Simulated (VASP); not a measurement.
# YSi (Cmcm) in VASP: further runs, part 2 of 3

VASP 6.6.1. The steps go on from the part before.

### Step 3. Single point, PBEsol (biaxial strain in the a-b plane: -1.0 %)

File INCAR:

```
  PREC = Accurate
  ENCUT = 520
  EDIFF = 1E-6
  ISMEAR = 0
  SIGMA = 0.1
  LREAL = F
  LASPH = T
  NELM = 80
  ALGO = Normal
  ISIF = 2
  LWAVE = F
  LCHARG = T
  GGA = PS
  LELF = T
  LVHAR = T
  NBANDS = 40
```

File KPOINTS:

```
Automatic mesh
0
Gamma
  8 4 10
```

File POSCAR:

```
YSi
1.0
    4.1918137146      0.0000000000      0.0000000000
    0.0000000000     10.3487179785      0.0000000000
    0.0000000000      0.0000000000      3.8309203910
Y Si
4 4
Direct
    0.5000000000      0.3596742212      0.7500000000
    0.0000000000      0.1403257788      0.2500000000
    0.0000000000      0.8596742212      0.7500000000
    0.5000000000      0.6403257788      0.2500000000
    0.5000000000      0.0762315080      0.7500000000
    0.0000000000      0.4237684920      0.2500000000
    0.0000000000      0.5762315080      0.7500000000
    0.5000000000      0.9237684920      0.2500000000
```

Potentials or basis: VASP PAW PBE potentials, release 64 (Y_sv, Si).

On the command line:

```console
cat potpaw_PBE.64/Y_sv/POTCAR potpaw_PBE.64/Si/POTCAR > POTCAR
mpirun -np 1 vasp_std > vasp.out
```

OUTCAR:

```text
PREC = Accurate
   ENCUT = 520
   EDIFF = 1E-6
   ISMEAR = 0
   LREAL = F
   LASPH = T
   NELM = 80
   ISIF = 2
   GGA = PS

 ion  position               nearest neighbor table
   1  0.500  0.360  0.750-   6 2.92   6 2.92   6 2.92   6 2.92   5 2.93   7 3.07   7 3.07   4 3.48
                             4 3.48   2 3.64   2 3.64   2 3.64   2 3.64
   2  0.000  0.140  0.250-   5 2.92   5 2.92   5 2.92   5 2.92   6 2.93   8 3.07   8 3.07   3 3.48
                             3 3.48   1 3.64   1 3.64   1 3.64   1 3.64
   3  0.000  0.860  0.750-   8 2.92   8 2.92   8 2.92   8 2.92   7 2.93   5 3.07   5 3.07   2 3.48
                             2 3.48   4 3.64   4 3.64   4 3.64   4 3.64
   4  0.500  0.640  0.250-   7 2.92   7 2.92   7 2.92   7 2.92   8 2.93   6 3.07   6 3.07   1 3.48
                             1 3.48   3 3.64   3 3.64   3 3.64   3 3.64
   5  0.500  0.076  0.750-   8 2.48   8 2.48   2 2.92   2 2.92   2 2.92   2 2.92   1 2.93   3 3.07
                             3 3.07
   6  0.000  0.424  0.250-   7 2.48   7 2.48   1 2.92   1 2.92   1 2.92   1 2.92   2 2.93   4 3.07
                             4 3.07
   7  0.000  0.576  0.750-   6 2.48   6 2.48   4 2.92   4 2.92   4 2.92   4 2.92   3 2.93   1 3.07
                             1 3.07
   8  0.500  0.924  0.250-   5 2.48   5 2.48   3 2.92   3 2.92   3 2.92   3 2.92   4 2.93   2 3.07
                             2 3.07

  LATTYP: Found a simple orthorhombic cell.
 ALAT       =     3.8309203910
 B/A-ratio  =     1.0942053832
 C/A-ratio  =     2.7013659701

  Lattice vectors:

 A1 = (   0.0000000000,   0.0000000000,   3.8309203910)
 A2 = (   4.1918137146,   0.0000000000,   0.0000000000)
 A3 = (   0.0000000000,  10.3487179785,   0.0000000000)

Analysis of symmetry for initial positions (statically):
=====================================================================
 Subroutine PRICEL returns following result:

  LATTYP: Found a base centered orthorhombic cell.
 ALAT       =     4.1918137146
 B/A-ratio  =     2.4687924328
 C/A-ratio  =     0.9139052095

  Lattice vectors:

 A1 = (  -2.0959068573,   5.1743589892,   0.0000000000)
 A2 = (  -2.0959068573,  -5.1743589893,   0.0000000000)
 A3 = (   0.0000000000,   0.0000000000,   3.8309203910)

   2 primitive cells build up your supercell.

 Routine SETGRP: Setting up the symmetry group for a
 simple orthorhombic supercell.

 Subroutine GETGRP returns: Found  8 space group operations
 (whereof  4 operations were pure point group operations)
 out of a pool of  8 trial point group operations.

The static configuration has the point symmetry C_2h.
 The point group associated with its full space group is D_2h.

Analysis of symmetry for dynamics (positions and initial velocities):
=====================================================================
 Subroutine PRICEL returns following result:

  LATTYP: Found a base centered orthorhombic cell.
 ALAT       =     4.1918137146
 B/A-ratio  =     2.4687924328
 C/A-ratio  =     0.9139052095

  Lattice vectors:

 A1 = (  -2.0959068573,   5.1743589892,   0.0000000000)
 A2 = (  -2.0959068573,  -5.1743589893,   0.0000000000)
 A3 = (   0.0000000000,   0.0000000000,   3.8309203910)

   2 primitive cells build up your supercell.

 Routine SETGRP: Setting up the symmetry group for a
 simple orthorhombic supercell.

 Subroutine GETGRP returns: Found  8 space group operations
[... 70 lines left out ...]
  0.000000  0.250000  0.000000      2.000000
[... 16 lines left out ...]
  0.250000  0.250000  0.100000      8.000000
  0.375000  0.250000  0.100000      8.000000
 [... further k-points ...]
   k-points           NKPTS =     90   k-points in BZ     NKDIM =     90   number of bands    NBANDS=     40
   number of dos      NEDOS =    301   number of ions     NIONS =      8
   total plane-waves  NPLWV =  71680
   dimension x,y,z NGX =    32 NGY =   80 NGZ =   28
   dimension x,y,z NGXF=    64 NGYF=  160 NGZF=   56
   ions per type =               4   4
   NGX,Y,Z   is equivalent  to a cutoff of  12.69, 12.85, 12.15 a.u.
   NGXF,Y,Z  is equivalent  to a cutoff of  25.38, 25.70, 24.30 a.u.
 SYSTEM =  unknown system
   PREC   = accura    normal or accurate (medium, high low for compatibility)
   ISTART =      0    job   : 0-new  1-cont  2-samecut
   ICHARG =      2    charge: 1-file 2-atom 10-const
   ISPIN  =      1    spin polarized calculation?
   LNONCOLLINEAR =      F non collinear calculations
   LSORBIT =      F    spin-orbit coupling
   LASPH  =      T    aspherical Exc in radial PAW
   ENCUT  =  520.0 eV  38.22 Ry    6.18 a.u.   7.79 19.24  7.12*2*pi/ulx,y,z
   NELM   =     80;   NELMIN=  2; NELMDL= -5     # of ELM steps
   EDIFF  = 0.1E-05   stopping-criterion for ELM
   LREAL  =      F    real-space projection
   EDIFFG = 0.1E-04   stopping-criterion for IOM
   NSW    =      0    number of steps for IOM
   IBRION =     -1    ionic relax: 0-MD 1-quasi-New 2-CG
   NFREE  =      0    steps in history (QN), initial steepest desc. (CG)
   ISIF   =      2    stress and relaxation
   ISYM   =      2    0-nonsym 1-usesym 2-fastsym
   POTIM  = 0.5000    time-step for ionic-motion
   TEBEG  =    0.0;   TEEND  =   0.0 temperature during run
   PSTRESS=    0.0 pullay stress
   NELECT =      60.0000    total number of electrons
   NUPDOWN=      -1.0000    fix difference up-down
   EMIN   =  10.00;   EMAX   =-10.00  energy-range for DOS
   EFERMI =   0.00;   METHOD = LEGACY
   ISMEAR =     0;   SIGMA  =   0.10  broadening in eV -4-tet -1-fermi 0-gaus
   EFERMI_NEDOS =   21; number of points for ismear=-14 and -15
   IALGO  =     38    algorithm
   IMIX   =      4    mixing-type and parameters
     AMIX     =   0.40;   BMIX     =  1.00
     AMIX_MAG =   1.60;   BMIX_MAG =  1.00
  volume/ion in A,a.u.               =      20.77       140.18
  Fermi-wavevector in a.u.,A,eV,Ry     =   1.165721  2.202894 18.489038  1.358906
  Thomas-Fermi vector in A             =   2.302243
   LORBIT       =      0    0 simple, 1 ext, 2 COOP (PROOUT), +10 PAW based schemes
   GGA     = PS    functional components
   LHFCALC =     F    Hartree Fock is set to
   AEXX    =    0.0000 exact exchange contribution
   IVDW    =     0    specifies the selected vdW correction
   LEPSILON=     F    determine dielectric tensor
   LRPA    =     F    only Hartree local field effects (RPA)
 non-spin polarized calculation
 Gauss-broadening in eV      SIGMA  =   0.10
  energy-cutoff  :      520.00
  volume of cell :      166.18
 maximum number of plane-waves:      4528
 NGX is ok and might be reduce to    32
   NGX = 15   NGY = 39   NGZ = 15

 number of electron      59.9999999 magnetization

 Free energy of the ion-electron system (eV)
  ---------------------------------------------------
  ext. energy  EPLUGINS =         0.00000000
  ---------------------------------------------------
  free energy    TOTEN  =       -57.68910057 eV

  energy without entropy =      -57.67372463  energy(sigma->0) =      -57.68141260

 E-fermi :   5.6827     XC(G=0): -10.6188

 val. band max:        5.6595709680   @ k =   0.3750   0.2500   0.4000
 cond. band min:       5.6849452217   @ k =   0.0000   0.0000   0.2000
 fundamental gap:      0.0253742537
 Fermi energy:         5.6827296606

 k-point     1 :       0.0000    0.0000    0.0000
  band No.  band energies     occupation
      1     -36.2498      2.00000
      2     -36.2149      2.00000
      3     -36.2103      2.00000
      4     -36.1754      2.00000
      5     -16.5788      2.00000
      6     -16.4239      2.00000
[... 1021 lines left out ...]
     39       8.4767      0.00000
     40       8.8180      0.00000

 [... further k-points ...]

------------------------ aborting loop because EDIFF is reached ----------------------------------------

  FORCE on cell =-STRESS in cart. coord.  units (eV):
  Direction    XX          YY          ZZ          XY          YZ          ZX
  --------------------------------------------------------------------------------------
  -------------------------------------------------------------------------------------
  Total        1.9035696      2.7293313     -0.3950046      0.0000000      0.0000000      0.0000000
  in kB       18.3521817     26.3132917     -3.8082113      0.0000000      0.0000000      0.0000000
  external PRESSURE =      13.6190874 kB  Pullay stress =       0.0000000 kB

 VOLUME and BASIS-vectors are now :
 -----------------------------------------------------------------------------
  energy-cutoff  :      520.00
  volume of cell :      166.18
      direct lattice vectors                 reciprocal lattice vectors
     4.191813715  0.000000000  0.000000000     0.238560220  0.000000000  0.000000000
     0.000000000 10.348717978  0.000000000     0.000000000  0.096630327  0.000000000
     0.000000000  0.000000000  3.830920391     0.000000000  0.000000000  0.261033876

 POSITION                                       TOTAL-FORCE (eV/Angst)
 -----------------------------------------------------------------------------------
      2.09591      3.72217      2.87319         0.000000     -0.029560      0.000000
      0.00000      1.45219      0.95773        -0.000000      0.029560     -0.000000
      0.00000      8.89653      2.87319         0.000000     -0.029560     -0.000000
      2.09591      6.62655      0.95773        -0.000000      0.029560     -0.000000
      2.09591      0.78890      2.87319        -0.000000      0.016427      0.000000
      0.00000      4.38546      0.95773        -0.000000     -0.016427     -0.000000
      0.00000      5.96326      2.87319         0.000000      0.016427      0.000000
      2.09591      9.55982      0.95773        -0.000000     -0.016427      0.000000
 -----------------------------------------------------------------------------------
    total drift:                                0.000000      0.000000      0.000000

  FREE ENERGIE OF THE ION-ELECTRON SYSTEM (eV)
  ---------------------------------------------------
  free  energy   TOTEN  =       -57.6891005691 eV

  energy  without entropy=      -57.6737246282  energy(sigma->0) =      -57.68141260
```

It took 8.6 min on 1 thread of Oxide Virtual Turin-like, shared host; peak memory 0.55 GiB.

Results:

```yaml
Free_energy: -57.6891 eV
Pressure: 1.4 GPa
Largest_force: 0.030 eV/Å
Band_gap_on_the_k_mesh: zero (bands 30 and 31 overlap by 1.18 eV)
```

Forces in eV/Å, atoms in the order of the input:
```
Y    0.000 -0.030  0.000
Y    0.000  0.030  0.000
Y    0.000 -0.030  0.000
Y    0.000  0.030  0.000
Si   0.000  0.016  0.000
Si   0.000 -0.016  0.000
Si   0.000  0.016  0.000
Si   0.000 -0.016  0.000
```

Stress tensor (GPa, compression positive):
```
 1.84  0.00  0.00
 0.00  2.63  0.00
 0.00  0.00 -0.38
```

Levels at points of the mesh, in eV from the Fermi level:
```
           k point  band 28  band 29  band 30  band 31  band 32  band 33
(0.00, 0.00, 0.00)    -1.11    -0.77     0.31     0.86     1.56     1.73
(0.50, 0.00, 0.00)    -1.63     0.49     0.49     1.15     1.15     1.16
(0.00, 0.50, 0.00)    -1.18    -0.20    -0.20     1.11     1.11     1.94
(0.50, 0.50, 0.00)    -1.71     0.33     0.33     0.91     0.91     1.32
(0.00, 0.00, 0.50)    -1.58    -0.93    -0.93    -0.03    -0.03     1.65
(0.50, 0.00, 0.50)    -2.10    -0.25    -0.25    -0.25    -0.25     3.10
(0.00, 0.50, 0.50)    -1.86    -0.57    -0.57    -0.57    -0.57     2.51
(0.50, 0.50, 0.50)    -2.18    -0.37    -0.37    -0.37    -0.37     3.30
```

Caveat: the cell differs from its parent crystal (biaxial strain in the a-b plane: -1.0 %); the PAW data sets were made with another functional, which shifts forces and pressure a little.

### Step 4. Relaxation of shape and atoms at fixed volume, PBEsol (18.54 Å³/atom)

File INCAR:

```
ALGO = Normal
EDIFF = 1E-7
EDIFFG = -0.01
ENCUT = 500
GGA = PS
GGA_COMPAT = False
IBRION = 2
ISIF = 4
ISMEAR = 0
LASPH = True
LCHARG = False
LREAL = False
LWAVE = False
NELM = 120
NELMIN = 4
NSW = 50
PREC = Accurate
SIGMA = 0.1
```

File KPOINTS:

```
k-points
0
Gamma
  10 10 12
```

File POSCAR:

```
YSi
1.0
    2.0272236480     -5.0105527718      0.0000000000
    2.0272236480      5.0105527718      0.0000000000
    0.0000000000      0.0000000000      3.6505530141
Y Si
2 2
Direct
    0.1414647501      0.8585352499      0.2500000000
    0.8585352499      0.1414647501      0.7500000000
    0.4236994894      0.5763005106      0.2500000000
    0.5763005106      0.4236994894      0.7500000000
```

Potentials or basis: VASP PAW PBE potentials, release 64 (Y_sv, Si).

On the command line:

```console
cat potpaw_PBE.64/Y_sv/POTCAR potpaw_PBE.64/Si/POTCAR > POTCAR
mpirun -np 1 vasp_std > vasp.out
```

OUTCAR:

```text
EDIFF = 1E-7
   EDIFFG = -0.01
   ENCUT = 500
   GGA = PS
   IBRION = 2
   ISIF = 4
   ISMEAR = 0
   LASPH = True
   LREAL = False
   NELM = 120
   NELMIN = 4
   NSW = 50
   PREC = Accurate

 ion  position               nearest neighbor table
   1  0.141  0.859  0.250-   4 2.80   4 2.80   4 2.80   4 2.80   3 2.83   3 2.98   3 2.98   2 3.37
                             2 3.37   2 3.49   2 3.49   2 3.49   2 3.49
   2  0.859  0.141  0.750-   3 2.80   3 2.80   3 2.80   3 2.80   4 2.83   4 2.98   4 2.98   1 3.37
                             1 3.37   1 3.49   1 3.49   1 3.49   1 3.49
   3  0.424  0.576  0.250-   4 2.38   4 2.38   2 2.80   2 2.80   2 2.80   2 2.80   1 2.83   1 2.98
                             1 2.98
   4  0.576  0.424  0.750-   3 2.38   3 2.38   1 2.80   1 2.80   1 2.80   1 2.80   2 2.83   2 2.98
                             2 2.98

[... 783 lines left out ...]
  Total        7.3161466      7.3550266      7.3188255      0.0000000      0.0000000      0.0000000
  in kB      158.0581955    158.8981614    158.1160716      0.0000000      0.0000000      0.0000000
  external PRESSURE =     158.3574762 kB  Pullay stress =       0.0000000 kB

 VOLUME and BASIS-vectors are now :
 -----------------------------------------------------------------------------
  energy-cutoff  :      500.00
  volume of cell :       74.16
      direct lattice vectors                 reciprocal lattice vectors
     2.026517022 -5.010370533 -0.000000000     0.246728744 -0.099793019 -0.000000000
     2.026517022  5.010370533  0.000000000     0.246728744  0.099793019  0.000000000
     0.000000000 -0.000000000  3.651958751     0.000000000 -0.000000000  0.273825656

 POSITION                                       TOTAL-FORCE (eV/Angst)
 -----------------------------------------------------------------------------------
      2.02652      3.59016      0.91299         0.000000     -0.005916     -0.000000
      2.02652     -3.59016      2.73897         0.000000      0.005916      0.000000
      2.02652      0.76652      0.91299         0.000000     -0.006921     -0.000000
      2.02652     -0.76652      2.73897         0.000000      0.006921      0.000000
 -----------------------------------------------------------------------------------
    total drift:                                0.000000      0.000000      0.000000

  FREE ENERGIE OF THE ION-ELECTRON SYSTEM (eV)
  ---------------------------------------------------
  free  energy   TOTEN  =       -28.4007095502 eV

  energy  without entropy=      -28.3888718192  energy(sigma->0) =      -28.39479068

 reached required accuracy - stopping structural energy minimisation
```

OSZICAR:

```text
N       E                     dE             d eps       ncg     rms          rms(c)
DAV:   1     0.124771159754E+03    0.12477E+03   -0.14659E+04  8246   0.146E+03
DAV:   2    -0.195649087109E+02   -0.14434E+03   -0.14009E+03 10000   0.310E+02
DAV:   3    -0.292915778072E+02   -0.97267E+01   -0.95442E+01 14042   0.543E+01
DAV:   4    -0.296497942698E+02   -0.35822E+00   -0.35703E+00 10644   0.102E+01
[... 12 lines left out ...]
DAV:   2    -0.284007267387E+02   -0.14262E-03   -0.21948E-03  9743   0.322E-01    0.668E-02
DAV:   3    -0.284007106004E+02    0.16138E-04   -0.10652E-04  9786   0.761E-02    0.162E-02
DAV:   4    -0.284007097165E+02    0.88384E-06   -0.10011E-05 10027   0.225E-02    0.111E-02
DAV:   5    -0.284007095663E+02    0.15026E-06   -0.84590E-07 11093   0.720E-03    0.306E-03
DAV:   6    -0.284007095502E+02    0.16050E-07   -0.21170E-07  6688   0.362E-03
   2 F= -.28400710E+02 E0= -.28394791E+02  d E =-.234641E-03
```

CONTCAR:

```text
YSi
   1.00000000000000
     2.0265170216904624   -5.0103705329595334   -0.0000000000000000
     2.0265170216904624    5.0103705329595334    0.0000000000000000
     0.0000000000000000   -0.0000000000000000    3.6519587510016436
  Y               Si
     2     2
Direct
     0.1417271490534377    0.8582728509465622    0.2500000000000000
     0.8582728509465622    0.1417271490534377    0.7500000000000000
     0.4235064290587622    0.5764935709412378    0.2500000000000000
     0.5764935709412378    0.4235064290587622    0.7500000000000000

  0.00000000E+00  0.00000000E+00  0.00000000E+00
  0.00000000E+00  0.00000000E+00  0.00000000E+00
  0.00000000E+00  0.00000000E+00  0.00000000E+00
  0.00000000E+00  0.00000000E+00  0.00000000E+00
```

Wall time 7.9 min (1 thread of AMD EPYC 9755, shared host); peak memory 0.39 GiB.

Results:

```yaml
Free_energy: -28.4007 eV
Energy_gained_by_relaxing: 0.1 meV/atom
Ionic_steps: 2
Pressure_after_relaxing: 15.8 GPa
Largest_force_after_relaxing: 0.007 eV/Å
Band_gap_on_the_k_mesh: zero (bands 15 and 16 overlap by 1.66 eV)
```

Forces on the atoms (eV/Å):
```
Y    0.000 -0.006  0.000
Y    0.000  0.006  0.000
Si   0.000 -0.007  0.000
Si   0.000  0.007  0.000
```

Step by step:
```csv
step,energy change (eV),largest force (eV/Å),pressure (GPa),volume (Å³)
1,0.0000,0.0545,15.86,74.16
2,-0.0002,0.0069,15.84,74.16
```

Final structure:
```yaml
crystal:
  lattice:
    - [2.02652, -5.01037, 0.00000]
    - [2.02652, 5.01037, 0.00000]
    - [0.00000, 0.00000, 3.65196]
  atoms:
    - { symbol: Y, position: [0.14173, 0.85827, 0.25000] }
    - { symbol: Y, position: [0.85827, 0.14173, 0.75000] }
    - { symbol: Si, position: [0.42351, 0.57649, 0.25000] }
    - { symbol: Si, position: [0.57649, 0.42351, 0.75000] }
```

Caveat: the PAW data sets were made with another functional, which shifts forces and pressure a little.

[end of part 2 of 3]

The gap in the log of VASP goes by the Fermi energy; the results here count the filled bands.